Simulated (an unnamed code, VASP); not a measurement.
# TiO2 (Rutile): VASP beside the unnamed code

Wanted: the spread between two codes on one cell, functional and k mesh. The cell is taken from a series of runs on this material, whose earlier steps may have relaxed, scaled, displaced or heated it; both programs get it as it stands.

Method: plane waves, with VASP 6.6.1 beside it; PBE, in the unnamed code.

## 1. The starting structure

Symmetry: P4_2/mnm, No. 136, tetragonal system. Conventional cell: a = 4.498 Å, b = 4.498 Å, c = 2.897 Å, α = 90.00°, β = 90.00°, γ = 90.00°. Nearest to Ti lie 6 O at 1.91 to 1.94 Å. O has 3 Ti at 1.91 to 1.94 Å nearest. Farther neighbours and most contacts between anions are not listed.

Coordinates:

```cif
data_structure
_symmetry_space_group_name_H-M 'P 1'
_symmetry_Int_Tables_number 1
_cell_length_a 4.4985
_cell_length_b 4.4985
_cell_length_c 2.8970
_cell_angle_alpha 90.000
_cell_angle_beta 90.000
_cell_angle_gamma 90.000
_cell_volume 58.62
loop_
_atom_site_label
_atom_site_type_symbol
_atom_site_fract_x
_atom_site_fract_y
_atom_site_fract_z
_atom_site_occupancy
Ti1 Ti 0.50000 0.50000 0.50000 1
Ti2 Ti 0.00000 0.00000 0.00000 1
O3 O 0.80496 0.19504 0.50000 1
O4 O 0.69504 0.69504 0.00000 1
O5 O 0.19504 0.80496 0.50000 1
O6 O 0.30496 0.30496 0.00000 1
```

## 2. The unnamed code: single point, PBE, pair 1

The unnamed code runs on its default PAW (the set named soft_2) files.

A single point takes one fixed geometry, so differences don't come from the geometry; what else differs is listed under the comparison.

Contents of input.yaml:

```yaml
crystal:
  lattice:
    - [4.4984553284, 0.0, 0.0]
    - [0.0, 4.4984553284, 0.0]
    - [0.0, 0.0, 2.8970279579]
  atoms:
    - { symbol: Ti, position: [0.5, 0.5, 0.5] }
    - { symbol: Ti, position: [0.0, 0.0, 0.0] }
    - { symbol: O, position: [0.80496, 0.19504, 0.5] }
    - { symbol: O, position: [0.69504, 0.69504, 0.0] }
    - { symbol: O, position: [0.19504, 0.80496, 0.5] }
    - { symbol: O, position: [0.30496, 0.30496, 0.0] }
kpoints:
  mp_grid: { grid: [5, 5, 8] }
scf:
  occupations: { method: fixed }
hamiltonian:
  xc: pbe
  pseudopotentials: { kind: paw }
output:
  optics:
    e_range: [0, 14]
    de: 0.05
    sigma: 0.1
    nscf_kmesh: { grid: [6, 6, 8] }
    bands: { spectra_wanted_up_to: 14 }
```

Started as:

```sh
> dft run input.yaml --threads 4 --pin off --max-ram 8192MiB --backend cpu --events-out ev --progress --plain --runs-dir out
```

Numbers of over 12 decimals in the logs are rounded to 6 here.

The log of the run:

```text
Engine: dft, x86_64-unknown-linux-gnu
Pseudopotentials: kind: paw
Pseudopotential: Ti, paw, valence charge 12, recommended cutoff 420 eV (normal), Ti.paw
Pseudopotential: O, paw, valence charge 6, recommended cutoff 420 eV (normal), O.paw
Functional definition: PBE
  parameter kappa = 0.804
  parameter beta = 0.066725
  exchange = pbe_x(kappa = kappa, mu = beta*pi^2/3)
  correlation = pbe_c(beta = beta)
Crystal: 6 atoms, lattice volume = 58.625 Å³
Basis set: ecut = 420 eV, 1153 PW (Γ)
Bands: 30, of which v1, the nominal top of the filled ones, is band 24 counted from 1 (23 counted from 0)
Symmetry: 16 space group operations
Space group: P42/mnm (ITA 136), of the structure as read, at distance tolerance 3.9e-5 Å
k-points: 30 of 200
Non-local potential: Ti, projectors of the file, l = 0: 3, l = 1: 2, l = 2: 3, l = 3: 1
Non-local potential: O, projectors of the file, l = 0: 2, l = 1: 2, l = 2: 1
PAW form: soft (Blöchl's): semilocal exchange-correlation on the pseudo side does not see the compensation charge
PAW one-centre angular grid: Ti, 590 points (default); XC on 64 Gauss nodes
PAW one-centre angular grid: O, 110 points (default); XC on 64 Gauss nodes
Initial density: superposition of atomic densities (neutral atoms: chi_scale 0, normalization atom), corrected by the library's trained network
Initial wavefunctions: pseudopotential atomic-orbital guess
Functional: x = pbe(κ = 0.804, μ = 0.219515), c = pbe(β = 0.066725)
SCF iter   1: F=—  HF=-7276.956544 eV  |F-HF|=—  |Δ(HF+E_count)|=         —  Δρ=2.19e-3  dr2=1.49e-3  ethr=1.77e-3  ⟨swp⟩=3.9  Hψ=3374  notcnv=0  defer=63
preconditioner: auto → Resta (q_TF=auto, 2.639 Å⁻¹)  ε∞=8.8  [insulator: Δε(μ)=2.037 eV  Ē_g=9.849 eV  n_scr=18 (ndim 8)  ℏωp=27.4 eV  f_vac=0.008  ε∞_Penn≈8.8]
SCF iter   2: F=—  HF=-7276.957226 eV  |F-HF|=—  |Δ(HF+E_count)|=   6.82e-4  Δρ=1.22e-3  dr2=4.12e-4  ethr=3.11e-6  ⟨swp⟩=2.4  Hψ=1569  notcnv=0  defer=120
SCF iter   3: F=—  HF=-7276.957563 eV  |F-HF|=—  |Δ(HF+E_count)|=   3.38e-4  Δρ=5.83e-4  dr2=1.46e-4  ethr=8.59e-7  ⟨swp⟩=2.0  Hψ=1278  notcnv=0  defer=120
SCF iter   4: F=—  HF=-7276.957656 eV  |F-HF|=—  |Δ(HF+E_count)|=   9.28e-5  Δρ=1.11e-4  dr2=7.41e-6  ethr=3.03e-7  ⟨swp⟩=2.2  Hψ=1336  notcnv=0  defer=43
SCF iter   5: F=—  HF=-7276.957663 eV  |F-HF|=—  |Δ(HF+E_count)|=   7.14e-6  Δρ=3.33e-5  dr2=6.03e-7  ethr=1.54e-8  ⟨swp⟩=2.0  Hψ=1334  notcnv=0  defer=42
SCF iter   6: F=—  HF=-7276.957662 eV  |F-HF|=—  |Δ(HF+E_count)|=   1.17e-6  Δρ=1.05e-5  dr2=7.31e-8  ethr=1.26e-9  ⟨swp⟩=2.3  Hψ=1503  notcnv=0  defer=42
SCF iter   7: F=—  HF=-7276.957662 eV  |F-HF|=—  |Δ(HF+E_count)|=   5.67e-8  Δρ=2.37e-6  dr2=2.91e-9  ethr=1.52e-10  ⟨swp⟩=2.0  Hψ=1257  notcnv=0  defer=42
SCF iter   8: F=—  HF=-7276.957662 eV  |F-HF|=—  |Δ(HF+E_count)|=   2.94e-9  Δρ=3.94e-7  dr2=5.27e-11  ethr=6.07e-12  ⟨swp⟩=2.0  Hψ=1334  notcnv=0  defer=42
SCF iter   9: F=-7276.957662 eV  HF=-7276.957662 eV  |F-HF|=1.82e-12  |Δ(HF+E_count)|=  1.05e-10  Δρ=8.27e-8  dr2=2.74e-12  ethr=1.00e-12  ⟨swp⟩=7.8  Hψ=2798  notcnv=0
SCF 1 converged in 9 iterations: F = -7276.957662 eV  dr2 = 2.74e-12
  greatest PAW one-centre occupation: 0.999 electrons in one spin orbital (limit 2), on the Ti atom at site 1 (counted from 0), in its partial waves of l = 0
NSCF: frozen V_eff on 50 k-points
output.optics: what the bands over the 46 summed would add to eps1, eps2 and the energy-loss function is held between a lower and an upper bound (15 Lanczos steps). eps1, eps2 and their loss function (loss_summed_bands) are given on every row as the summed bands alone make them. Along an axis, on a row where the two bounds hold the loss function to about 1 % of the greater of itself and 0.5 % of |1/eps|, its cell (loss_completed) is given, with the completed eps1 and eps2 that it is formed of (a cell that is left empty reads nan in the table and null in the record). The two bounds hold it so along every axis on all 281 rows up to 14.000 eV. [rest of the remark cut]
SCF converged after 9 iterations
Free energy (F): -7276.957662 eV
Harris-Foulkes:  -7276.957662 eV  (|F-HF|=1.82e-12)
Internal energy: -7276.957662 eV  (E = F + TS)
E sigma→0 (E₀):  -7276.957662 eV
Fermi energy:    10.079983 eV
--- Per-component energies (eV) ---
  E_band       = -346.982633
  E_kinetic    = 1257.771758
  E_local      = -2985.242558  (includes V_loc(G=0)·N_el)
  E_nonlocal   = 197.160602
  E_hartree    = 1144.381321
  E_xc         = -495.304164
  E_vxc        = -627.569830  (∫ρ·V_xc dr)
  E_paw        = -2723.679083  (= ΣΔE_a)
  E_vpaw       = -477.875527  (= ΣTr[D̂ρ^β])
  E_aug_tail   = 0.010235  (compensation charges beyond the density's cutoff)
  E_ewald      = -3672.055772
  E_smearing   = -0.000000  (= −TS)
  E_closure    = 0.000000  (closes the sum)
  Σ components = -7276.957662   (vs F -7276.957662, Δ=0.00e0)
--- Band table (eV; the first three rows and the last of 30) ---
  k-point 0: bands = [... 20 lower, 9.4012, 9.6404, 9.6404, 10.0800, 12.1341, 12.4906, 12.7183, 12.8221, ... 2 higher]
  k-point 1: bands = [... 20 lower, 8.7390, 9.3162, 9.3162, 9.9906, 12.5437, 12.6075, 12.6461, 13.0376, ... 2 higher]
  k-point 2: bands = [... 20 lower, 8.2384, 8.5727, 8.5727, 9.5588, 12.5190, 12.9031, 13.2049, 13.5113, ... 2 higher]
  k-point 29: bands = [... 20 lower, 8.5671, 8.6761, 9.2535, 9.3587, 12.5490, 12.9381, 13.5558, 13.6194, ... 2 higher]
```

It took 24 s on 4 threads of Intel Xeon Platinum 8488C (Sapphire Rapids), shared host; peak memory 1.2 GiB.

## 3. VASP: single point, PBE, pair 1

The same cell, functional and mesh now go to VASP, with its own data sets.

Lines of VASP's logs that name or quote its potential files are left out.

Contents of INCAR:

```
SYSTEM = TiO2
PREC = Accurate
ENCUT = 520
EDIFF = 1E-06
NELM = 120
ISMEAR = 0
SIGMA = 0.01
LREAL = .FALSE.
ALGO = Normal
GGA = PE
NBANDS = 30
LASPH = .TRUE.
LORBIT = 11
LWAVE = .FALSE.
LCHARG = .FALSE.
ISIF = 2
GGA_COMPAT = .FALSE.
EFERMI = MIDGAP
KPAR = 2
```

Contents of POSCAR:

```
TiO2
1.0
    4.4984553284      0.0000000000      0.0000000000
    0.0000000000      4.4984553284      0.0000000000
    0.0000000000      0.0000000000      2.8970279579
Ti O
2 4
Direct
    0.5000000000      0.5000000000      0.5000000000
    0.0000000000      0.0000000000      0.0000000000
    0.8049600000      0.1950400000      0.5000000000
    0.6950400000      0.6950400000      0.0000000000
    0.1950400000      0.8049600000      0.5000000000
    0.3049600000      0.3049600000      0.0000000000
```

Contents of KPOINTS:

```
Automatic mesh
0
Gamma
5 5 8
0 0 0
```

PAW data sets: Ti_sv and O (PBE family, release 64).

Started as:

```sh
> mpirun -np 2 vasp_std
```

The log of the run:

```text
[banner, memory and clock lines left out]
running    2 mpi-ranks, on    1 nodes
 distrk:  each k-point on    1 cores,    2 groups
 distr:  one band on    1 cores,    1 groups

 POSCAR found type information on POSCAR TiO
 POSCAR found :  2 types and       6 ions
 LDA part: xc-table for (Slater+PW92), standard interpolation
 POSCAR, INCAR and KPOINTS ok, starting setup
 FFT: planning ... GRIDC
 FFT: planning ... GRID_SOFT
 FFT: planning ... GRID
 WAVECAR not read
 entering main loop
       N       E                     dE             d eps       ncg     rms          rms(c)
DAV:   1     0.678298331696E+03    0.67830E+03   -0.24891E+04  1800   0.192E+03
DAV:   2     0.432626567032E+02   -0.63504E+03   -0.60314E+03  1942   0.563E+02
DAV:   3    -0.651838957946E+02   -0.10845E+03   -0.10502E+03  2780   0.207E+02
DAV:   4    -0.700393227082E+02   -0.48554E+01   -0.48494E+01  2454   0.446E+01
DAV:   5    -0.702225476506E+02   -0.18322E+00   -0.18318E+00  2452   0.744E+00    0.340E+01
DAV:   6    -0.534494247649E+02    0.16773E+02   -0.96204E+01  2230   0.100E+02    0.113E+01
DAV:   7    -0.533933257094E+02    0.56099E-01   -0.12540E+01  2182   0.302E+01    0.898E+00
DAV:   8    -0.534625589983E+02   -0.69233E-01   -0.30865E+00  2152   0.181E+01    0.404E+00
DAV:   9    -0.532921518805E+02    0.17041E+00   -0.10350E+00  2102   0.101E+01    0.953E-01
DAV:  10    -0.533012641444E+02   -0.91123E-02   -0.88151E-02  2234   0.231E+00    0.520E-01
DAV:  11    -0.532972211536E+02    0.40430E-02   -0.17284E-02  2304   0.110E+00    0.646E-02
DAV:  12    -0.532973944563E+02   -0.17330E-03   -0.14313E-03  1904   0.428E-01    0.150E-01
DAV:  13    -0.532972212480E+02    0.17321E-03   -0.53728E-04  2120   0.259E-01    0.206E-02
DAV:  14    -0.532972225615E+02   -0.13135E-05   -0.45885E-05  2508   0.593E-02    0.882E-03
DAV:  15    -0.532972236768E+02   -0.11152E-05   -0.39325E-06  1774   0.177E-02    0.201E-03
DAV:  16    -0.532972236827E+02   -0.59081E-08   -0.26119E-07   966   0.399E-03
   1 F= -.53297224E+02 E0= -.53297224E+02  d E =0.000000E+00
```

From OUTCAR (step 3):

```text
ion  position               nearest neighbor table
   1  0.500  0.500  0.500-   4 1.91   6 1.91   4 1.91   6 1.91   5 1.94   3 1.94
   2  0.000  0.000  0.000-   3 1.91   5 1.91   3 1.91   5 1.91   4 1.94   6 1.94
   3  0.805  0.195  0.500-   2 1.91   2 1.91   1 1.94
   4  0.695  0.695  0.000-   1 1.91   1 1.91   2 1.94
   5  0.195  0.805  0.500-   2 1.91   2 1.91   1 1.94
   6  0.305  0.305  0.000-   1 1.91   1 1.91   2 1.94

  LATTYP: Found a simple tetragonal cell.
 ALAT       =     4.4984553284
 C/A-ratio  =     0.6440050520

 Subroutine GETGRP returns: Found 16 space group operations
 (whereof  8 operations were pure point group operations)

The static configuration has the point symmetry D_2h.
 The point group associated with its full space group is D_4h.

 Found     30 irreducible k-points:

   k-points           NKPTS =     30   k-points in BZ     NKDIM =     30   number of bands    NBANDS=     30

   dimension x,y,z NGX =    36 NGY =   36 NGZ =   24
   dimension x,y,z NGXF=    72 NGYF=   72 NGZF=   48

   ENCUT  =  520.0 eV  38.22 Ry    6.18 a.u.   8.36  8.36  5.39*2*pi/ulx,y,z

   NELECT =      48.0000    total number of electrons

 k-points in reciprocal lattice and weights: Automatic mesh
   0.00000000  0.00000000  0.00000000       0.005
   0.20000000  0.00000000  0.00000000       0.020
   0.40000000  0.00000000  0.00000000       0.020
   0.20000000  0.20000000  0.00000000       0.020
   0.40000000  0.20000000  0.00000000       0.040
   0.40000000  0.40000000  0.00000000       0.020
   0.00000000  0.00000000  0.12500000       0.010
   0.20000000  0.00000000  0.12500000       0.040
   0.40000000  0.00000000  0.12500000       0.040
[...]
0.40000000  0.20000000  0.50000000       0.040
   0.40000000  0.40000000  0.50000000       0.020

 average (electrostatic) potential at core
       1 -75.2625       2 -75.2625       3 -68.6845       4 -68.6845       5 -68.6845
       6 -68.6845

 E-fermi :   6.5251

 k-point     1 :       0.0000    0.0000    0.0000
  band No.  band energies     occupation
    ...
     20       3.4895      2.00000
     21       4.8268      2.00000
     22       5.0676      2.00000
     23       5.0676      2.00000
     24       5.5132      2.00000
     25       7.5370      0.00000
     26       7.8929      0.00000
     27       8.1234      0.00000
     28       8.2273      0.00000
     29       8.2273      0.00000
    ...

 k-point     2 :       0.2000    0.0000    0.0000
  band No.  band energies     occupation
    ...
     20       3.5067      2.00000
     21       4.3471      2.00000
     22       4.5611      2.00000
     23       4.7416      2.00000
     24       5.3558      2.00000
     25       7.7729      0.00000
     26       8.1654      0.00000
     27       8.3990      0.00000
     28       8.4242      0.00000
     29       8.4608      0.00000
    ...

 k-point     3 :       0.4000    0.0000    0.0000
  band No.  band energies     occupation
    ...
     20       2.9225      2.00000
     21       3.6568      2.00000
     22       4.0485      2.00000
     23       4.5747      2.00000
     24       4.9251      2.00000
     25       8.1658      0.00000
     26       8.3559      0.00000
     27       8.7259      0.00000
     28       8.7864      0.00000
     29       9.0491      0.00000
    ...

  Total        8.2269887      8.2269887      9.7105183     -0.0000000      0.0000000      0.0000000
  in kB      224.8391709    224.8391709    265.3832350     -0.0000000      0.0000000      0.0000000
  external PRESSURE =     238.3538590 kB  Pullay stress =       0.0000000 kB

  energy-cutoff  :      520.00
  volume of cell :       58.62
      direct lattice vectors                 reciprocal lattice vectors
     4.498455328  0.000000000  0.000000000     0.222298528  0.000000000  0.000000000
     0.000000000  4.498455328  0.000000000     0.000000000  0.222298528  0.000000000
     0.000000000  0.000000000  2.897027958     0.000000000  0.000000000  0.345181343

 POSITION                                       TOTAL-FORCE (eV/Angst)
 -----------------------------------------------------------------------------------
      2.24923      2.24923      1.44851         0.000000      0.000000      0.000000
      0.00000      0.00000      0.00000         0.000000      0.000000      0.000000
      3.62108      0.87738      1.44851        -0.327711      0.327711      0.000000
      3.12661      3.12661      0.00000         0.327711      0.327711      0.000000
      0.87738      3.62108      1.44851         0.327711     -0.327711     -0.000000
      1.37185      1.37185      0.00000        -0.327711     -0.327711     -0.000000
 -----------------------------------------------------------------------------------
    total drift:                                0.000000      0.000000     -0.000000

  FREE ENERGIE OF THE ION-ELECTRON SYSTEM (eV)
  ---------------------------------------------------
  free  energy   TOTEN  =       -53.2972236827 eV

  energy  without entropy=      -53.2972236827  energy(sigma->0) =      -53.29722368

 total charge
# of ion       s       p       d       tot
------------------------------------------
    1        2.241   6.348   1.799  10.388
    2        2.241   6.348   1.799  10.388
    3        1.577   3.539   0.000   5.116
    4        1.577   3.539   0.000   5.116
    5        1.577   3.539   0.000   5.116
    6        1.577   3.539   0.000   5.116
--------------------------------------------------
tot         10.793  26.852   3.597  41.242

[... 3 further parts left out ...]
```

The run ends at a pressure of 23.84 GPa, with forces up to 0.46 eV/Å.

## 4. Side by side

Known differences besides the potentials themselves: fixed occupations in the unnamed code, narrow Gaussian smearing in VASP; the cutoff is 420 eV in the unnamed code and 520 eV in VASP. Total energies have different zeros and are not compared.

The two programs side by side:

```
              quantity  unnamed  VASP  difference
gap on the k mesh (eV)   2.054  2.024      +0.030
```

A gap on the mesh is an upper bound, since the band edges may lie between its points.

## 5. The unnamed code: single point, PBE, pair 2

With cell and atoms fixed, the geometry can't cause a difference; cores, projectors, grids and the points listed under the comparison can. The cell compared in this pair holds 59.87 Å³, against 58.62 Å³ for the pair before.

The cell is taken from a series of runs on this material, whose earlier steps may have relaxed, scaled, displaced or heated it; both programs get it as it stands.

input.yaml, as its differences from that of step 2:

```diff
@@ -2,5 +2,5 @@
   lattice:
-    - [4.4984553284, 0.0, 0.0]
-    - [0.0, 4.4984553284, 0.0]
-    - [0.0, 0.0, 2.8970279579]
+    - [4.5301356351, 0.0, 0.0]
+    - [0.0, 4.5301356351, 0.0]
+    - [0.0, 0.0, 2.9174302354]
   atoms:
```

Started as:

```sh
> dft run input.yaml --threads 4 --pin off --max-ram 8192MiB --backend cpu --events-out ev --progress --plain --runs-dir out
```

The log of the run:

```text
[...]
Crystal: 6 atoms, lattice volume = 59.872 Å³
Basis set: ecut = 420 eV, 1161 PW (Γ)
Bands: 30, of which v1, the nominal top of the filled ones, is band 24 counted from 1 (23 counted from 0)
Symmetry: 16 space group operations
[...]
k-points: 30 of 200
[...]
--- Band table (eV; the first three rows and the last of 30) ---
  k-point 0: bands = [... 20 lower, 9.0707, 9.3169, 9.3169, 9.7574, 11.7580, 12.0971, 12.3244, 12.4231, ... 2 higher]
  k-point 1: bands = [... 20 lower, 8.4234, 8.9980, 8.9980, 9.6717, 12.1524, 12.2176, 12.2469, 12.6332, ... 2 higher]
  k-point 2: bands = [... 20 lower, 7.9409, 8.2586, 8.2586, 9.2560, 12.1317, 12.4952, 12.7890, 13.0937, ... 2 higher]
  k-point 29: bands = [... 20 lower, 8.2877, 8.3881, 8.9309, 9.0392, 12.1657, 12.5429, 13.1399, 13.1887, ... 2 higher]
[key lines of the parts left out:]
SCF converged after 9 iterations
Free energy (F): -7277.111415 eV
Fermi energy:    9.757385 eV
```

Wall time 23 s (4 threads of Intel Xeon Platinum 8488C (Sapphire Rapids), shared host); peak memory 1.2 GiB.

## 6. VASP: single point, PBE, pair 2

The same cell, functional and mesh now go to VASP, with its own data sets.

INCAR is that of step 3.

POSCAR, as its differences from that of step 3:

```diff
@@ -2,5 +2,5 @@
 1.0
-    4.4984553284      0.0000000000      0.0000000000
-    0.0000000000      4.4984553284      0.0000000000
-    0.0000000000      0.0000000000      2.8970279579
+    4.5301356351      0.0000000000      0.0000000000
+    0.0000000000      4.5301356351      0.0000000000
+    0.0000000000      0.0000000000      2.9174302354
 Ti O
```

KPOINTS is that of step 3.

Started as:

```sh
> mpirun -np 2 vasp_std
```

The log of the run:

```text
[... set-up lines as in an earlier step ...]
 entering main loop
       N       E                     dE             d eps       ncg     rms          rms(c)
DAV:   1     0.676880535340E+03    0.67688E+03   -0.24805E+04  1800   0.191E+03
DAV:   2     0.376243514319E+02   -0.63926E+03   -0.60745E+03  1980   0.560E+02
DAV:   3    -0.657408230446E+02   -0.10337E+03   -0.10141E+03  2712   0.206E+02
DAV:   4    -0.704071583871E+02   -0.46663E+01   -0.46612E+01  2534   0.438E+01
[...]
DAV:  13    -0.534590259973E+02    0.17652E-03   -0.55160E-04  2164   0.258E-01    0.190E-02
DAV:  14    -0.534590282117E+02   -0.22144E-05   -0.48088E-05  2520   0.587E-02    0.983E-03
DAV:  15    -0.534590290573E+02   -0.84552E-06   -0.54601E-06  1914   0.235E-02
   1 F= -.53459029E+02 E0= -.53459029E+02  d E =0.000000E+00
```

Parts of OUTCAR (step 6):

```text
  Total        6.1778024      6.1778024      7.0658609     -0.0000000      0.0000000      0.0000000
  in kB      165.3185939    165.3185939    189.0831265     -0.0000000      0.0000000      0.0000000
  external PRESSURE =     173.2401048 kB  Pullay stress =       0.0000000 kB

 POSITION                                       TOTAL-FORCE (eV/Angst)
 -----------------------------------------------------------------------------------
      2.26507      2.26507      1.45872         0.000000     -0.000000      0.000000
      0.00000      0.00000      0.00000         0.000000     -0.000000      0.000000
      3.64658      0.88356      1.45872        -0.242490      0.242490      0.000000
      3.14863      3.14863      0.00000         0.242490      0.242490      0.000000
      0.88356      3.64658      1.45872         0.242490     -0.242490      0.000000
      1.38151      1.38151      0.00000        -0.242490     -0.242490     -0.000000
 -----------------------------------------------------------------------------------
    total drift:                                0.000000      0.000000     -0.000000

  FREE ENERGIE OF THE ION-ELECTRON SYSTEM (eV)
  ---------------------------------------------------
  free  energy   TOTEN  =       -53.4590290573 eV

  energy  without entropy=      -53.4590290573  energy(sigma->0) =      -53.45902906

[... 1 part as in an earlier step ...]

[... 2 further parts left out ...]
[key lines of the parts left out:]
E-fermi :   6.2728
```

The run ends at a pressure of 17.32 GPa, with forces up to 0.34 eV/Å.

(Continued in part 2 of 2.)

[Lines on the potential files, build, host, timing and source positions are cut from VASP's logs without a mark.]

[Logs are printed without paths, hosts, clocks, repeated set-up lines and the standing remarks that a program may print on its own settings, such as how far it seeks lower states.]

[Hosts, paths, dates, database ids (printed as entryN), source tags and the programs' standing remarks are cut or masked in the printed files.]

[VASP runs that did not converge can be left out without a line of their own.]
